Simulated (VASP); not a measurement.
# SrFe2As2 (I4/mmm) in VASP: a series of runs

SrFe2As2 is run at these levels: PBEsol; tasks: single point.

Program: VASP 6.6.1. These are calculated values, not measurements. Logs are shortened: lines on timing, memory, paths and dates and some standing lists are left out, and cuts for length are marked.

## Step 1: The cell of the first run

The structure is tetragonal, space group I4/mmm (No. 139). The conventional cell has a = 3.921 Å, b = 3.921 Å, c = 10.591 Å, α = 90.00°, β = 90.00°, γ = 90.00°. Within 4.1 Å of Sr (site symmetry 4/mmm) lie 10 As at 3.15 to 3.79 Å and 8 Fe at 3.29 Å and 4 Sr at 3.92 Å. Within 3.0 Å of Fe (site symmetry -4m2) lie 4 As at 2.27 Å and 4 Fe at 2.77 Å. Within 3.2 Å of As (site symmetry 4mm) lie 4 Fe at 2.27 Å and 1 As at 3.00 Å and 4 Sr at 3.15 Å.

## Step 2: Single point, PBEsol (16.29 Å³/atom)

File INCAR:

```
ALGO = Fast ; EDIFF = 1E-6
ENCUT = 520 ; GGA = PS
ISIF = 2 ; ISMEAR = 0
LASPH = True ; LCHARG = False
LREAL = False ; LWAVE = False
NBANDS = 26 ; NELM = 80
PREC = Accurate ; SIGMA = 0.1
```

File KPOINTS:

```
k-points
0
Gamma
  12 12 12
```

File POSCAR:

```
SrFe2As2
1.0
   -1.9607122140      1.9607122140      5.2953641040
    1.9607122140     -1.9607122140      5.2953641040
    1.9607122140      1.9607122140     -5.2953641040
Sr Fe As
1 2 2
Direct
    0.0000000000      0.0000000000      0.0000000000
    0.2500000000      0.7500000000      0.5000000000
    0.7500000000      0.2500000000      0.5000000000
    0.3582161728      0.3582161728      0.0000000000
    0.6417838272      0.6417838272      0.0000000000
```

Potentials or basis: VASP PAW PBE potentials, release 64 (Sr_sv, Fe, As).

Started as:

```bash
cat potpaw_PBE.64/Sr_sv/POTCAR potpaw_PBE.64/Fe/POTCAR potpaw_PBE.64/As/POTCAR > POTCAR
mpirun -np 1 vasp_std > vasp.out
```

OUTCAR:

```text
EDIFF = 1E-6
   ENCUT = 520
   GGA = PS
   ISIF = 2
   ISMEAR = 0
   LASPH = True
   LREAL = False
   NELM = 80
   PREC = Accurate

 ion  position               nearest neighbor table
   1  0.000  0.000  0.000-   5 3.15   5 3.15   5 3.15   4 3.15   5 3.15   4 3.15   4 3.15   4 3.15
                             2 3.29   3 3.29   3 3.29   2 3.29   3 3.29   2 3.29   2 3.29   3 3.29
   2  0.250  0.750  0.500-   5 2.27   4 2.27   4 2.27   5 2.27   3 2.77   3 2.77   3 2.77   3 2.77
                             1 3.29   1 3.29   1 3.29   1 3.29
   3  0.750  0.250  0.500-   5 2.27   4 2.27   4 2.27   5 2.27   2 2.77   2 2.77   2 2.77   2 2.77
                             1 3.29   1 3.29   1 3.29   1 3.29
   4  0.358  0.358  0.000-   2 2.27   3 2.27   2 2.27   3 2.27   1 3.15   1 3.15   1 3.15   1 3.15
                             1 3.79
   5  0.642  0.642  0.000-   2 2.27   3 2.27   2 2.27   3 2.27   1 3.15   1 3.15   1 3.15   1 3.15
                             1 3.79

  LATTYP: Found a body centered tetragonal cell.
 ALAT       =     3.9214244280
 C/A-ratio  =     2.7007350014

  Lattice vectors:

 A1 = (  -1.9607122140,   1.9607122140,   5.2953641040)
 A2 = (   1.9607122140,  -1.9607122140,   5.2953641040)
 A3 = (   1.9607122140,   1.9607122140,  -5.2953641040)

Analysis of symmetry for initial positions (statically):
=====================================================================
 Subroutine PRICEL returns:
 Original cell was already a primitive cell.

 Routine SETGRP: Setting up the symmetry group for a
 body centered tetragonal supercell.

 Subroutine GETGRP returns: Found 16 space group operations
 (whereof 16 operations were pure point group operations)
 out of a pool of 16 trial point group operations.

The static configuration has the point symmetry D_4h.

Analysis of symmetry for dynamics (positions and initial velocities):
=====================================================================
 Subroutine PRICEL returns:
 Original cell was already a primitive cell.

 Routine SETGRP: Setting up the symmetry group for a
 body centered tetragonal supercell.

 Subroutine GETGRP returns: Found 16 space group operations
 (whereof 16 operations were pure point group operations)
 out of a pool of 16 trial point group operations.

The dynamic configuration has the point symmetry D_4h.

 Subroutine INISYM returns: Found 16 space group operations
 (whereof 16 operations are pure point group operations),
 and found     1 'primitive' translations

[... 105 lines left out ...]
   NFREE  =      0    steps in history (QN), initial steepest desc. (CG)
   ISIF   =      2    stress and relaxation
   ISYM   =      2    0-nonsym 1-usesym 2-fastsym
   POTIM  = 0.5000    time-step for ionic-motion
   TEBEG  =    0.0;   TEEND  =   0.0 temperature during run
   PSTRESS=    0.0 pullay stress
   NELECT =      36.0000    total number of electrons
   NUPDOWN=      -1.0000    fix difference up-down
   EMIN   =  10.00;   EMAX   =-10.00  energy-range for DOS
   EFERMI =   0.00;   METHOD = LEGACY
   ISMEAR =     0;   SIGMA  =   0.10  broadening in eV -4-tet -1-fermi 0-gaus
   EFERMI_NEDOS =   21; number of points for ismear=-14 and -15
   IALGO  =     68    algorithm
   IMIX   =      4    mixing-type and parameters
     AMIX     =   0.40;   BMIX     =  1.00
     AMIX_MAG =   1.60;   BMIX_MAG =  1.00
  volume/ion in A,a.u.               =      16.29       109.90
  Fermi-wavevector in a.u.,A,eV,Ry     =   1.247138  2.356749 21.161863  1.555353
  Thomas-Fermi vector in A             =   2.381284
   LORBIT       =      0    0 simple, 1 ext, 2 COOP (PROOUT), +10 PAW based schemes
   GGA     = PS    functional components
   LHFCALC =     F    Hartree Fock is set to
   AEXX    =    0.0000 exact exchange contribution
   IVDW    =     0    specifies the selected vdW correction
   LEPSILON=     F    determine dielectric tensor
   LRPA    =     F    only Hartree local field effects (RPA)
 non-spin polarized calculation
 RMM-DIIS sequential band-by-band and
 Gauss-broadening in eV      SIGMA  =   0.10
  energy-cutoff  :      520.00
  volume of cell :       81.43
 maximum number of plane-waves:      2216
 NGX is ok and might be reduce to    48
   NGX = 23   NGY = 23   NGZ = 23

 number of electron      36.0000004 magnetization

 Free energy of the ion-electron system (eV)
  ---------------------------------------------------
  ext. energy  EPLUGINS =         0.00000000
  ---------------------------------------------------
  free energy    TOTEN  =       -32.80904437 eV

  energy without entropy =      -32.79826332  energy(sigma->0) =      -32.80365384

 E-fermi :   6.1282     XC(G=0): -11.4543

 val. band max:        6.1278417820   @ k =   0.4167   0.4167   0.0833
 cond. band min:       6.1289853524   @ k =   0.5000   0.5000   0.0000
 fundamental gap:      0.0011435704
 Fermi energy:         6.1281996407

 k-point     1 :       0.0000    0.0000    0.0000
  band No.  band energies     occupation
      1     -28.7373      2.00000
      2     -10.9168      2.00000
      3     -10.8394      2.00000
      4     -10.8394      2.00000
      5      -7.1736      2.00000
      6      -4.6444      2.00000
[... 685 lines left out ...]
     25      11.0754      0.00000
     26      11.7139      0.00000

 [... further k-points ...]

------------------------ aborting loop because EDIFF is reached ----------------------------------------

  FORCE on cell =-STRESS in cart. coord.  units (eV):
  Direction    XX          YY          ZZ          XY          YZ          ZX
  --------------------------------------------------------------------------------------
  -------------------------------------------------------------------------------------
  Total        2.7386117      2.7386117      2.5950347      0.0000000      0.0000000      0.0000000
  in kB       53.8837121     53.8837121     51.0587550      0.0000000      0.0000000      0.0000000
  external PRESSURE =      52.9420598 kB  Pullay stress =       0.0000000 kB

 VOLUME and BASIS-vectors are now :
 -----------------------------------------------------------------------------
  energy-cutoff  :      520.00
  volume of cell :       81.43
      direct lattice vectors                 reciprocal lattice vectors
    -1.960712214  1.960712214  5.295364104     0.000000000  0.255009377  0.094422214
     1.960712214 -1.960712214  5.295364104     0.255009377  0.000000000  0.094422214
     1.960712214  1.960712214 -5.295364104     0.255009377  0.255009377  0.000000000

 POSITION                                       TOTAL-FORCE (eV/Angst)
 -----------------------------------------------------------------------------------
      0.00000      0.00000      0.00000         0.000000      0.000000     -0.000000
      1.96071      0.00000      2.64768         0.000000      0.000000     -0.000000
      0.00000      1.96071      2.64768         0.000000      0.000000     -0.000000
      0.00000      0.00000      3.79377        -0.000000     -0.000000      0.048568
      0.00000      0.00000      6.79696         0.000000      0.000000     -0.048568
 -----------------------------------------------------------------------------------
    total drift:                                0.000000     -0.000000      0.000000

  FREE ENERGIE OF THE ION-ELECTRON SYSTEM (eV)
  ---------------------------------------------------
  free  energy   TOTEN  =       -32.8090443653 eV

  energy  without entropy=      -32.7982633231  energy(sigma->0) =      -32.80365384
```

Run time: 11 min. Hardware: 1 thread of Intel Xeon 6975P-C (Granite Rapids), shared host; peak memory 0.61 GiB.

Results:

```yaml
Free_energy: -32.8090 eV
Pressure: 5.3 GPa
Largest_force: 0.049 eV/Å
Band_gap_on_the_k_mesh: zero (bands 18 and 19 overlap by 1.15 eV)
```

Forces in eV/Å, atoms in the order of the input:
```
Sr   0.000  0.000  0.000
Fe   0.000  0.000  0.000
Fe   0.000  0.000  0.000
As   0.000  0.000  0.049
As   0.000  0.000 -0.049
```

Levels at points of the mesh, in eV from the Fermi level:
```
           k point  band 15  band 16  band 17  band 18  band 19  band 20  band 21  band 22
(0.00, 0.00, 0.00)    -0.74    -0.29    -0.27    -0.27     0.47     0.49     2.44     2.44
(0.50, 0.00, 0.00)    -1.29    -1.25    -0.86    -0.64     0.86     1.33     1.49     2.27
(0.50, 0.50, 0.00)    -1.71    -0.85    -0.63    -0.46    -0.45     0.00     0.72     0.77
(0.50, 0.50, 0.50)    -0.28    -0.03    -0.03     0.00     0.47     1.06     1.74     3.13
```

Caveat: the cell stands under pressure; the PAW data sets were made with another functional, which shifts forces and pressure a little; the run has no spin polarisation. Spin polarisation is off, so any magnetic state and its effect on volume and gap are missing.

(Continued in part 2 of 2.)
